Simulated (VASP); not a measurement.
**How SCF solver and PAW data sets change a VASP run on ScF3**

Aim: find what the SCF solver and PAW data sets change for ScF3, and what they cost. The series runs use LDA. The SCF solver tried: ALGO = Normal; ALGO = Fast; ALGO = VeryFast; ALGO = All; ALGO = Damped; AMIX = 0.1, BMIX = 0.01; AMIX = 0.8; IMIX = 1, AMIX = 0.2. The PAW data sets tried: minimal 64: Sc_sv F; recommended 54: Sc_sv F; gw 64: Sc_sv_GW F_GW; hard 64: Sc_sv F_h; soft 64: Sc_sv F_s. The start is a cell from a database of measured crystal structures.

Main program and level: VASP 6.6.1; LDA; plane waves and PAW (Sc_sv, F), in the first sound run; inputs show where later runs differ.

Report form: the programs' logs are mostly left out.

**1. Set-up**

The structure is cubic, space group Pm-3m (No. 221). The conventional cell has a = 4.012 Å, b = 4.012 Å, c = 4.012 Å, α = 90.00°, β = 90.00°, γ = 90.00°. Nearest to Sc lie 6 F at 2.01 Å. F has 2 Sc at 2.01 Å nearest. Farther neighbours and most contacts between anions are not listed.

As a file:

```cif
data_structure
_symmetry_space_group_name_H-M 'Pm-3m'
_symmetry_Int_Tables_number 221
_cell_length_a 4.0125
_cell_length_b 4.0125
_cell_length_c 4.0125
_cell_angle_alpha 90.000
_cell_angle_beta 90.000
_cell_angle_gamma 90.000
_cell_volume 64.60
loop_
_atom_site_label
_atom_site_type_symbol
_atom_site_symmetry_multiplicity
_atom_site_Wyckoff_symbol
_atom_site_fract_x
_atom_site_fract_y
_atom_site_fract_z
_atom_site_occupancy
Sc1 Sc 1 a 0.00000 0.00000 0.00000 1
F1 F 3 d 0.50000 0.00000 0.00000 1
```

**2. SCF solver: ALGO = Normal**

All solvers should reach one answer; they differ in cycles and robustness. LDA, the lowest rung, knows the local density alone.

Contents of INCAR:

```
SYSTEM = ScF3
PREC = Accurate
ENCUT = 520
EDIFF = 1E-06
NELM = 100
ISMEAR = -1
SIGMA = 0.05
LREAL = .FALSE.
ALGO = Normal
GGA = CA
NBANDS = 22
LASPH = .TRUE.
LORBIT = 11
LWAVE = .FALSE.
LCHARG = .FALSE.
KPAR = 4
ISIF = 2
```

Contents of POSCAR:

```
ScF3
1.0
    4.0124500000      0.0000000000      0.0000000000
    0.0000000000      4.0124500000      0.0000000000
    0.0000000000      0.0000000000      4.0124500000
Sc F
1 3
Direct
    0.0000000000      0.0000000000      0.0000000000
    0.5000000000      0.0000000000      0.0000000000
    0.0000000000      0.5000000000      0.0000000000
    0.0000000000      0.0000000000      0.5000000000
```

Contents of KPOINTS:

```
Automatic mesh
0
Gamma
7 7 7
0 0 0
```

The projector-augmented-wave data sets are Sc_sv and F (PBE family, release 64).

Command:

```
$ mpirun -np 4 vasp_std
```

Elapsed: 4.4 s, on 4 MPI ranks of AMD EPYC 9R45, shared host; peak memory 0.53 GiB; 14 s of CPU time.

The gap is read on the k-mesh alone, so it is an upper bound where the band edges lie off the mesh. The PAW data sets were made with PBE, though LDA sets exist; this is a small mismatch.

Numbers from this step:

```
SCF cycles                     : 15
electrons                      : 32
bands                          : 22
irreducible k-points           : 20
symmetry operations            : 48
free energy (TOTEN)            : -29.74 eV
Fermi energy                   : -2.768 eV
pressure                       : -2.466 GPa
metallic                       : no
valence top at k               : 0.4286, 0.4286, 0.4286
conduction bottom at k         : 0, 0, 0
least direct gap at k          : 0, 0, 0
gap on the k-mesh              : 6.209 eV
least direct gap on the k-mesh : 6.709 eV
```

The series starts at -7.4339 eV an atom and -2.47 GPa, after 15 cycles in 4.4 s.

**3. SCF solver: ALGO = Fast**

INCAR, as its differences from that of step 2:

```diff
@@ -8,3 +8,3 @@
 LREAL = .FALSE.
-ALGO = Normal
+ALGO = Fast
 GGA = CA
```

POSCAR is that of step 2.

KPOINTS is that of step 2.

Command:

```
$ mpirun -np 4 vasp_std
```

The job ended after 5 s (4 MPI ranks; peak memory 0.52 GiB; 16 s of CPU time).

Against the first of the series the energy stays within 0.01 meV an atom; the pressure moves by -0.03 GPa, after 16 cycles in 5 s.

**4. SCF solver: ALGO = VeryFast**

INCAR, as its differences from that of step 3:

```diff
@@ -8,3 +8,3 @@
 LREAL = .FALSE.
-ALGO = Fast
+ALGO = VeryFast
 GGA = CA
```

POSCAR is that of step 3.

KPOINTS is that of step 3.

Command:

```
$ mpirun -np 4 vasp_std
```

The job ended after 5.8 s (4 MPI ranks; peak memory 0.51 GiB; 19 s of CPU time).

Against the first of the series the energy stays within 0.01 meV an atom; the pressure moves by +0.01 GPa, after 22 cycles in 5.8 s.

**5. SCF solver: ALGO = All**

INCAR, as its differences from that of step 4:

```diff
@@ -8,3 +8,3 @@
 LREAL = .FALSE.
-ALGO = VeryFast
+ALGO = All
 GGA = CA
```

POSCAR is that of step 4.

KPOINTS is that of step 4.

Command:

```
$ mpirun -np 4 vasp_std
```

Elapsed: 5.8 s, on 4 MPI ranks; peak memory 0.58 GiB; 18 s of CPU time.

Against the first of the series the energy stays within 0.01 meV an atom; the pressure moves by +0.01 GPa, after 22 cycles in 5.8 s.

**6. SCF solver: ALGO = Damped**

INCAR, as its differences from that of step 5:

```diff
@@ -8,3 +8,3 @@
 LREAL = .FALSE.
-ALGO = All
+ALGO = Damped
 GGA = CA
```

POSCAR is that of step 5.

KPOINTS is that of step 5.

Command:

```
$ mpirun -np 4 vasp_std
```

Wall time 5 s (4 MPI ranks); peak memory 0.59 GiB; 16 s of CPU time.

Against the first of the series the energy stays within 0.01 meV an atom and the pressure within 0.01 GPa, after 24 cycles in 5 s.

**7. SCF solver: AMIX = 0.1, BMIX = 0.01**

INCAR, as its differences from that of step 6:

```diff
@@ -8,3 +8,3 @@
 LREAL = .FALSE.
-ALGO = Damped
+ALGO = Normal
 GGA = CA
@@ -17 +17,3 @@
 ISIF = 2
+AMIX = 0.1
+BMIX = 0.01
```

POSCAR is that of step 6.

KPOINTS is that of step 6.

Command:

```
$ mpirun -np 4 vasp_std
```

The job ended after 4.8 s (4 MPI ranks; peak memory 0.52 GiB).

Against the first of the series the energy stays within 0.01 meV an atom; the pressure moves by +0.20 GPa, after 16 cycles in 4.8 s.

**8. SCF solver: AMIX = 0.8**

INCAR, as its differences from that of step 7:

```diff
@@ -17,3 +17,2 @@
 ISIF = 2
-AMIX = 0.1
-BMIX = 0.01
+AMIX = 0.8
```

POSCAR is that of step 7.

KPOINTS is that of step 7.

Command:

```
$ mpirun -np 4 vasp_std
```

The job ended after 4 s (4 MPI ranks; peak memory 0.52 GiB).

Against the first of the series the energy stays within 0.01 meV an atom and the pressure within 0.01 GPa, after 13 cycles in 4 s.

**9. SCF solver: IMIX = 1, AMIX = 0.2**

INCAR, as its differences from that of step 8:

```diff
@@ -17,2 +17,3 @@
 ISIF = 2
-AMIX = 0.8
+IMIX = 1
+AMIX = 0.2
```

POSCAR is that of step 8.

KPOINTS is that of step 8.

Command:

```
$ mpirun -np 4 vasp_std
```

It took 9.2 s on 4 MPI ranks; peak memory 0.5 GiB.

Against the first of the series the energy stays within 0.01 meV an atom; the pressure moves by +0.02 GPa, after 38 cycles in 9.2 s.

**10. The SCF solver series as a table**

This step: convergence of LDA results with the solver; plane waves and PAW (VASP 6.6.1).

No new run; the numbers come from the runs before.

Differences are taken from the run with ALGO = Normal. Results of the series, by row:

| setting | status | energy less the reference (meV/atom) | pressure (GPa) | gap (eV) | SCF cycles | wall time (s) |
| --- | --- | --- | --- | --- | --- | --- |
| ALGO = Normal | converged | 0 | -2.466 | 6.209 | 15 | 4.4 |
| ALGO = Fast | converged | -8.75e-5 | -2.497 | 6.208 | 16 | 5 |
| ALGO = VeryFast | converged | 2.00e-5 | -2.454 | 6.209 | 22 | 5.8 |
| ALGO = All | converged | 6.00e-5 | -2.452 | 6.209 | 22 | 5.8 |
| ALGO = Damped | converged | 7.25e-5 | -2.464 | 6.209 | 24 | 5 |
| AMIX = 0.1, BMIX = 0.01 | converged | -7.63e-4 | -2.263 | 6.211 | 16 | 4.8 |
| AMIX = 0.8 | converged | -2.50e-6 | -2.467 | 6.209 | 13 | 4 |
| IMIX = 1, AMIX = 0.2 | converged | 5.83e-4 | -2.444 | 6.209 | 38 | 9.2 |

**11. PAW data sets: minimal 64: Sc sv F**

This step: LDA; plane waves and PAW (Sc_sv, F) (VASP 6.6.1).

Data sets differ in which electrons are valence and how hard the partial waves are.

INCAR, as its differences from that of step 9:

```diff
@@ -17,3 +17 @@
 ISIF = 2
-IMIX = 1
-AMIX = 0.2
```

POSCAR is that of step 9.

KPOINTS is that of step 9.

Command:

```
$ mpirun -np 4 vasp_std
```

The job ended after 4.8 s (4 MPI ranks; peak memory 0.53 GiB; 15 s of CPU time).

Numbers from this step:

| Quantity | Value |
| --- | --- |
| SCF cycles | 15 |
| Fermi energy | -2.768 eV |
| pressure | -2.466 GPa |

The series starts at -7.4339 eV an atom and -2.47 GPa, after 15 cycles in 4.8 s.

**12. PAW data sets: recommended 54: Sc sv F**

INCAR is that of step 11.

POSCAR is that of step 11.

KPOINTS is that of step 11.

PAW data sets: Sc_sv and F (PBE family, release 54).

Command:

```
$ mpirun -np 4 vasp_std
```

Elapsed: 5.2 s, on 4 MPI ranks; peak memory 0.54 GiB.

With 32 valence electrons the pressure is -2.47 GPa, +0.00 GPa from the first of the series, after 15 cycles in 5.2 s.

**13. PAW data sets: GW 64: Sc sv GW F GW**

This step: LDA; plane waves and PAW (Sc_sv_GW, F_GW) (VASP 6.6.1).

INCAR, as its differences from that of step 12:

```diff
@@ -2,3 +2,3 @@
 PREC = Accurate
-ENCUT = 520
+ENCUT = 640
 EDIFF = 1E-06
```

POSCAR is that of step 12.

KPOINTS is that of step 12.

The projector-augmented-wave data sets are Sc_sv_GW and F_GW (PBE family, release 64).

Command:

```
$ mpirun -np 4 vasp_std
```

Elapsed: 9.2 s, on 4 MPI ranks; peak memory 0.69 GiB.

With 32 valence electrons the pressure is -3.13 GPa, -0.66 GPa from the first of the series, after 15 cycles in 9.2 s.

**14. PAW data sets: hard 64: Sc sv F h**

This step: LDA; plane waves and PAW (Sc_sv, F_h) (VASP 6.6.1).

INCAR, as its differences from that of step 13:

```diff
@@ -2,3 +2,3 @@
 PREC = Accurate
-ENCUT = 640
+ENCUT = 1010
 EDIFF = 1E-06
```

POSCAR is that of step 13.

KPOINTS is that of step 13.

Potentials, in the order of the species: Sc_sv and F_h (PBE family, release 64).

Command:

```
$ mpirun -np 4 vasp_std
```

The job ended after 13 s (4 MPI ranks; peak memory 0.89 GiB; 46 s of CPU time).

With 32 valence electrons the pressure is -2.23 GPa, +0.23 GPa from the first of the series, after 15 cycles in 13 s.

**15. PAW data sets: soft 64: Sc sv F s**

This step: LDA; plane waves and PAW (Sc_sv, F_s) (VASP 6.6.1).

INCAR, as its differences from that of step 14:

```diff
@@ -2,3 +2,3 @@
 PREC = Accurate
-ENCUT = 1010
+ENCUT = 400
 EDIFF = 1E-06
```

POSCAR is that of step 14.

KPOINTS is that of step 14.

PAW data sets: Sc_sv and F_s (PBE family, release 64).

Command:

```
$ mpirun -np 4 vasp_std
```

Elapsed: 4.2 s, on 4 MPI ranks; peak memory 0.47 GiB; 13 s of CPU time.

With 32 valence electrons the pressure is -2.23 GPa, +0.24 GPa from the first of the series, after 15 cycles in 4.2 s.

**16. The PAW data sets series as a table**

This step: convergence of LDA results with the datasets; plane waves and PAW (VASP 6.6.1).

This step runs nothing: it gathers the runs above.

Results of the series, by row:

| setting | status | pressure (GPa) | gap (eV) | SCF cycles | wall time (s) |
| --- | --- | --- | --- | --- | --- |
| minimal 64: Sc_sv F, 520 eV | converged | -2.466 | 6.209 | 15 | 4.8 |
| recommended 54: Sc_sv F, 520 eV | converged | -2.466 | 6.209 | 15 | 5.2 |
| gw 64: Sc_sv_GW F_GW, 640 eV | converged | -3.129 | 6.224 | 15 | 9.2 |
| hard 64: Sc_sv F_h, 1010 eV | converged | -2.232 | 6.218 | 15 | 13.4 |
| soft 64: Sc_sv F_s, 400 eV | converged | -2.228 | 6.202 | 15 | 4.2 |

**17. What came out**

- fewest SCF cycles: AMIX = 0.8 (13)
- most SCF cycles among converged runs: IMIX = 1, AMIX = 0.2 (38)
- spread of the pressure over the SCF solver: 0.234 GPa
- spread of the energy over the SCF solver: 0.00135 meV/atom
- spread of the pressure over the PAW data sets: 0.901 GPa

All SCF solvers that converged agree within 0.05 meV an atom. No setting beats the 4.4 s of ALGO = Normal by a fifth or more; the slowest converged run is IMIX = 1, AMIX = 0.2, at 9.2 s. On a shared host such times are rough. Yet the pressure of AMIX = 0.1, BMIX = 0.01 is +0.20 GPa off: EDIFF tests the energy, which is second order in the error of the density, while the stress is first order. The choice of data set moves the pressure between -3.13 GPa (gw 64: Sc_sv_GW F_GW) and -2.23 GPa (soft 64: Sc_sv F_s); the cutoffs differ too (1010, 400, 520 and 640 eV). The gap moves by up to 0.02 eV. Data sets differ in their zero of energy, so energies are not compared. Forces vanish by symmetry in this cell, so the series can't test them.

[Lines on the potential files, build, host, timing and source positions are cut from VASP's logs without a mark.]

[Logs are printed without paths, hosts, clocks, repeated set-up lines and the standing remarks that a program may print on its own settings, such as how far it seeks lower states.]

[Hosts, paths, dates, database ids (printed as entryN), source tags and the programs' standing remarks are cut or masked in the printed files.]

[A measured line is paired with the nearest computed mode of its activity, which favours agreement.]

[In band tables of VASP the shares of atoms and orbitals are scaled to a sum of 1 inside the atoms' spheres.]
